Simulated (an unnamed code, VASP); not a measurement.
# Cross-check of CO2 between VASP and the unnamed code

Aim: how closely do two programs agree when they are given the same cell, functional and k mesh? The cell is taken from a series of runs on this material, whose earlier steps may have relaxed, scaled, displaced or heated it; both programs get it as it stands.

Program: the unnamed code. Level of theory: plane waves, with VASP 6.6.1 beside it; LDA. Results are calculated unless marked as measured.

**1. The structure**

Symmetry: P4_2/mnm, No. 136, tetragonal system. Conventional cell: a = 4.117 Å, b = 4.117 Å, c = 4.337 Å, α = 90.00°, β = 90.00°, γ = 90.00°. C has 2 O at 1.16 Å nearest. Nearest to O lie 1 C at 1.16 Å. Farther neighbours and most contacts between anions are not listed.

**2. The unnamed code: zone-centre phonons, LDA**

Unnamed-code runs on norm-conserving files, of PseudoDojo where its log says so.

Second derivatives magnify differences that forces hide, and they need a tight electronic threshold.

The input, input.yaml:

```yaml
crystal:
  lattice:
    - [4.1168823906, 0.0, 0.0]
    - [0.0, 4.1168823906, 0.0]
    - [0.0, 0.0, 4.33727685]
  atoms:
    - { symbol: C, position: [0.5, 0.5, 0.5] }
    - { symbol: C, position: [0.0, 0.0, 0.0] }
    - { symbol: O, position: [0.3005961649, 0.6994038351, 0.5] }
    - { symbol: O, position: [0.6994038351, 0.3005961649, 0.5] }
    - { symbol: O, position: [0.1994038351, 0.1994038351, 0.0] }
    - { symbol: O, position: [0.8005961649, 0.8005961649, 0.0] }
kpoints:
  mp_grid: { grid: [8, 8, 8] }
hamiltonian:
  xc: lda
  pseudopotentials: { kind: nc, accuracy: standard }
scf:
  occupations: { method: fixed }
output:
  eigenvalues: true
basis:
  ecutwfc: 1142.878
phonons:
  method: dfpt
  dielectric: true
  rigid_motions: translations
  raman: true
```

Started as:

```bash
$ dft run input.yaml --threads 16 --pin off --max-ram 32768MiB --backend cpu --events-out ev --progress --plain --runs-dir out
```

The log of the run:

```text
Warning: basis.ecutwfc = 1142.878 eV is below the records' recommended 1142.878222 eV, and the density's cutoff is lower with it unless basis.ecutrho_ratio is high enough to keep the records' density cutoff: compare with a run at a higher cutoff
Engine: dft, aarch64-unknown-linux-gnu
Pseudopotentials: kind: nc
Pseudopotential: C, nc, valence charge 4, recommended cutoff 1115.666836 eV (normal), C.nc.paw (PseudoDojo's, or run here from an input of PseudoDojo's; its table is named by hamiltonian.pseudopotentials.accuracy)
Pseudopotential: O, nc, valence charge 6, recommended cutoff 1142.878222 eV (normal), O.nc.paw (PseudoDojo's, or run here from an input of PseudoDojo's; its table is named by hamiltonian.pseudopotentials.accuracy)
Functional definition: SPW92
  exchange = slater_x
  correlation = pw_c
Crystal: 6 atoms, lattice volume = 73.511 Å³
Basis set: ecut = 1142.878 eV, 6419 PW (Γ), exchange–correlation on 96×96×96 points (8 copies of the dense FFT grid, shifted against one another)
Bands: 22, of which v1, the nominal top of the filled ones, is band 16 counted from 1 (15 counted from 0)
Symmetry: 16 space group operations
k-points: 260 of 512 (irreducible under 1 space group operation, time reversal used)
Non-local potential: C, projectors of the file, l = 0: 2, l = 1: 2
Non-local potential: O, projectors of the file, l = 0: 2, l = 1: 2, l = 2: 1
Initial density: superposition of atomic densities (chi_scale 0.1, normalization cell, long waves kept (reshape's long-wave potential 0.01 eV rms))
Initial wavefunctions: pseudopotential atomic-orbital guess
Functional: x = slater, c = lda
SCF iter   1: F=—  HF=-2125.599160 eV  |F-HF|=—  |Δ(HF+E_count)|=         —  Δρ=1.14e-1  dr2=6.09e0  ethr=3.10e-3  ⟨swp⟩=4.0  Hψ=29031  notcnv=0  defer=758
preconditioner: auto → Resta (q_TF=auto, 2.375 Å⁻¹)  ε∞=3.1  [insulator: Δε(μ)=7.686 eV  Ē_g=16.726 eV  n_scr=18 (ndim 8)  ℏωp=24.5 eV  f_vac=0.013  ε∞_Penn≈3.1]
SCF iter   2: F=—  HF=-2123.614496 eV  |F-HF|=—  |Δ(HF+E_count)|=    1.98e0  Δρ=4.80e-2  dr2=8.38e-1  ethr=3.10e-3  ⟨swp⟩=3.0  Hψ=13771  notcnv=0  defer=684
SCF iter   3: F=—  HF=-2123.317073 eV  |F-HF|=—  |Δ(HF+E_count)|=   2.97e-1  Δρ=1.69e-2  dr2=1.47e-1  ethr=2.62e-3  ⟨swp⟩=3.1  Hψ=9989  notcnv=0  defer=935
SCF iter   4: F=—  HF=-2123.277764 eV  |F-HF|=—  |Δ(HF+E_count)|=   3.93e-2  Δρ=4.01e-3  dr2=6.09e-3  ethr=4.61e-4  ⟨swp⟩=2.2  Hψ=9887  notcnv=0  defer=1027
SCF iter   5: F=—  HF=-2123.278083 eV  |F-HF|=—  |Δ(HF+E_count)|=   3.19e-4  Δρ=5.70e-4  dr2=2.55e-4  ethr=1.90e-5  ⟨swp⟩=2.0  Hψ=9798  notcnv=0  defer=1035
SCF iter   6: F=—  HF=-2123.278128 eV  |F-HF|=—  |Δ(HF+E_count)|=   4.50e-5  Δρ=2.02e-4  dr2=2.04e-5  ethr=7.98e-7  ⟨swp⟩=2.1  Hψ=9255  notcnv=0  defer=1031
SCF iter   7: F=—  HF=-2123.278129 eV  |F-HF|=—  |Δ(HF+E_count)|=   1.22e-6  Δρ=2.99e-5  dr2=5.46e-7  ethr=6.37e-8  ⟨swp⟩=2.0  Hψ=9391  notcnv=0  defer=385
SCF iter   8: F=—  HF=-2123.278148 eV  |F-HF|=—  |Δ(HF+E_count)|=   1.87e-5  Δρ=5.55e-6  dr2=1.59e-8  ethr=1.71e-9  ⟨swp⟩=2.7  Hψ=10101  notcnv=0  defer=381
SCF iter   9: F=—  HF=-2123.278148 eV  |F-HF|=—  |Δ(HF+E_count)|=   2.28e-9  Δρ=1.90e-6  dr2=1.51e-9  ethr=4.96e-11  ⟨swp⟩=2.2  Hψ=9383  notcnv=0  defer=381
SCF iter  10: F=-2123.278148 eV  HF=-2123.278148 eV  |F-HF|=4.55e-13  |Δ(HF+E_count)|=  5.22e-10  Δρ=1.45e-7  dr2=9.82e-12  ethr=1.00e-12  ⟨swp⟩=13.9  Hψ=47289  notcnv=0
SCF 1 converged in 10 iterations: F = -2123.278148 eV  dr2 = 9.82e-12
DFPT response loops at Γ: preconditioner auto → none (the input reference at scf.mixing.eps_inf says where Resta's filter doesn't serve); β = 0.50; Broyden in place of MSR1
── the response to a field inside a basis, on 8×8×8 k-points: an SCF that follows is theirs, and a resumed run solves both again ──
Bands: 17, of which v1, the nominal top of the filled ones, is band 16 counted from 1 (15 counted from 0)
k-points: 40 of 512
Initial density: handed on by an earlier stage of this run
Initial wavefunctions: pseudopotential atomic-orbital guess (no wavefunctions were taken with the density)
Eigensolver: Dense (40 Hₖ)
SCF iter   1: F=—  HF=-2123.270264 eV  |F-HF|=—  |Δ(HF+E_count)|=         —  Δρ=1.29e-4  dr2=9.32e-7  ethr=1.00e-1
preconditioner: auto → Resta (q_TF=auto, 2.375 Å⁻¹)  ε∞=3.6  [insulator: Δε(μ)=6.717 eV  Ē_g=15.054 eV  n_scr=18 (ndim 8)  ℏωp=24.5 eV  f_vac=0.066  ε∞_Penn≈3.6]
SCF iter   2: F=—  HF=-2123.270265 eV  |F-HF|=—  |Δ(HF+E_count)|=   1.14e-6  Δρ=6.68e-5  dr2=2.60e-7  ethr=2.91e-9
SCF iter   3: F=—  HF=-2123.270265 eV  |F-HF|=—  |Δ(HF+E_count)|=   4.36e-7  Δρ=1.24e-6  dr2=4.74e-10  ethr=8.12e-10
SCF iter   4: F=-2123.270265 eV  HF=-2123.270265 eV  |F-HF|=1.36e-12  |Δ(HF+E_count)|=  3.97e-10  Δρ=2.91e-7  dr2=4.65e-11  ethr=1.48e-12
SCF 1 converged in 4 iterations: F = -2123.270265 eV  dr2 = 4.65e-11
DFPT response loops at Γ: mixed as the last ones told, above
DFPT response loops at Γ: mixed as the last ones told, above
DFPT response loops at Γ: mixed as the last ones told, above
SCF converged after 10 iterations
Free energy (F): -2123.278148 eV
Harris-Foulkes:  -2123.278148 eV  (|F-HF|=4.55e-13)
Internal energy: -2123.278148 eV  (E = F + TS)
E sigma→0 (E₀):  -2123.278148 eV
Fermi energy:    -0.755946 eV
--- Per-component energies (eV) ---
  E_band       = -262.611020
[...]
0.000000     0.000000     1.918987
  ε⁰ (static dielectric tensor: ions relaxed, cell fixed):
        2.793369     0.000000     0.000000
        0.000000     2.793369    -0.000000
        0.000000    -0.000000     2.158748
  ε⁰ − ε∞ (ionic part):
        0.402575     0.000000     0.000000
        0.000000     0.402575    -0.000000
        0.000000    -0.000000     0.239761
  softest optical mode at Γ: 122.66 cm⁻¹; the repairs (sum rule, projections) moved no ω² at Γ by more than (1.71 cm⁻¹)²
  Born effective charges Z* (e; rows j = field, columns β = displacement):
    site 0:
         2.02939   -1.08686    0.00000
        -1.08686    2.02939    0.00000
         0.00000    0.00000    0.78890
    site 1:
         2.02939    1.08686    0.00000
         1.08686    2.02939    0.00000
         0.00000    0.00000    0.78890
    site 2:
        -1.01469    0.64014    0.00000
         0.64014   -1.01469    0.00000
         0.00000    0.00000   -0.39445
    site 3:
        -1.01469    0.64014    0.00000
         0.64014   -1.01469    0.00000
         0.00000    0.00000   -0.39445
    site 4:
        -1.01469   -0.64014    0.00000
        -0.64014   -1.01469    0.00000
         0.00000    0.00000   -0.39445
    site 5:
        -1.01469   -0.64014    0.00000
        -0.64014   -1.01469    0.00000
         0.00000    0.00000   -0.39445
  Z* charge neutrality: 4.163e-5 e pre-enforcement
  k-mesh period / interband length: 32.9 Å / 0.83 Å = 39.61 at k = (0.0000, -0.5000, -0.5000), direct gap 8.033 eV — 14 or more, which is no proof of convergence
  Raman tensors (in the event stream and the table raman_tensors.tsv): an entry may err by 2.0e-3 Å², one of the second-order susceptibility by 1.7e-20 pm/V (basis, points and sum rule); their sum over the sites missed zero by 1.332e-15 Å² ahead of its enforcement
  optical modes at Γ without the LO–TO term, one row a degenerate level:
      ω (cm⁻¹)  modes    IR ((D/Å)²/amu)  static Raman (Å⁴/amu)  depolarisation
        122.66      2             0.0971                 0.0000               —
        127.97      1             0.0000                10.5579           0.750
        137.87      2             0.0000                13.3729           0.750
        156.95      1             0.0000                 0.0000               —
        190.10      1             0.0000                 0.0000               —
        617.12      1             0.0000                 0.0000               —
        618.61      2             4.5860                 0.0000               —
        630.81      1             3.2883                 0.0000               —
       1350.61      1             0.0000               149.8765           0.017
       1353.21      1             0.0000                18.9719           0.750
       2377.53      2            52.6403                 0.0000               —
  optical modes at Γ + LO–TO along q̂ = [1.0000, 0.0000, 0.0000]:
      ω (cm⁻¹)  modes    IR ((D/Å)²/amu)  static Raman (Å⁴/amu)  depolarisation
        122.66      1             0.0485                 0.0000               —
        124.76      1             0.0379                 0.0000               —
        127.97      1             0.0000                10.5579           0.750
        137.87      2             0.0000                13.3729           0.750
        156.95      1             0.0000                 0.0000               —
        190.10      1             0.0000                 0.0000               —
        617.12      1             0.0000                 0.0000               —
        618.61      1             2.2930                 0.0000               —
        630.81      1             3.2883                 0.0000               —
        639.49      1             2.0422                 0.0000               —
       1350.61      1             0.0000               149.8765           0.017
       1353.21      1             0.0000                18.9719           0.750
       2377.53      1            26.3202                 0.0000               —
       2444.11      1            26.5816                 0.0000               —
  optical modes at Γ + LO–TO along q̂ = [0.0000, 1.0000, 0.0000]:
      ω (cm⁻¹)  modes    IR ((D/Å)²/amu)  static Raman (Å⁴/amu)  depolarisation
        122.66      1             0.0485                 0.0000               —
        124.76      1             0.0379                 0.0000               —
        127.97      1             0.0000                10.5579           0.750
        137.87      2             0.0000                13.3729           0.750
        156.95      1             0.0000                 0.0000               —
        190.10      1             0.0000                 0.0000               —
        617.12      1             0.0000                 0.0000               —
        618.61      1             2.2930                 0.0000               —
        630.81      1             3.2883                 0.0000               —
        639.49      1             2.0422                 0.0000               —
       1350.61      1             0.0000               149.8765           0.017
       1353.21      1             0.0000                18.9719           0.750
       2377.53      1            26.3202                 0.0000               —
       2444.11      1            26.5816                 0.0000               —
  optical modes at Γ + LO–TO along q̂ = [0.0000, 0.0000, 1.0000]:
      ω (cm⁻¹)  modes    IR ((D/Å)²/amu)  static Raman (Å⁴/amu)  depolarisation
        122.66      2             0.0971                 0.0000               —
        127.97      1             0.0000                10.5579           0.750
        137.87      2             0.0000                13.3729           0.750
        156.95      1             0.0000                 0.0000               —
        190.10      1             0.0000                 0.0000               —
        617.12      1             0.0000                 0.0000               —
        618.61      2             4.5860                 0.0000               —
        669.06      1             3.2883                 0.0000               —
       1350.61      1             0.0000               149.8765           0.017
       1353.21      1             0.0000                18.9719           0.750
       2377.53      2            52.6403                 0.0000               —
```

Elapsed: 4.6 min, on 16 threads of Arm Neoverse N1, shared host; peak memory 6.5 GiB.

Reading the cycles: dr2 is the Hartree energy of the density residual (eV), the measure of convergence; HF is the Harris–Foulkes estimate of the energy, which meets the free energy F at convergence.

(Part 1 of 3 ends here.)

[Lines on the potential files, build, host, timing and source positions are cut from VASP's logs without a mark.]

[Logs are printed without paths, hosts, clocks, repeated set-up lines and the standing remarks that a program may print on its own settings, such as how far it seeks lower states.]

[Hosts, paths, dates, database ids (printed as entryN), source tags and the programs' standing remarks are cut or masked in the printed files.]

[VASP runs that did not converge can be left out without a line of their own.]
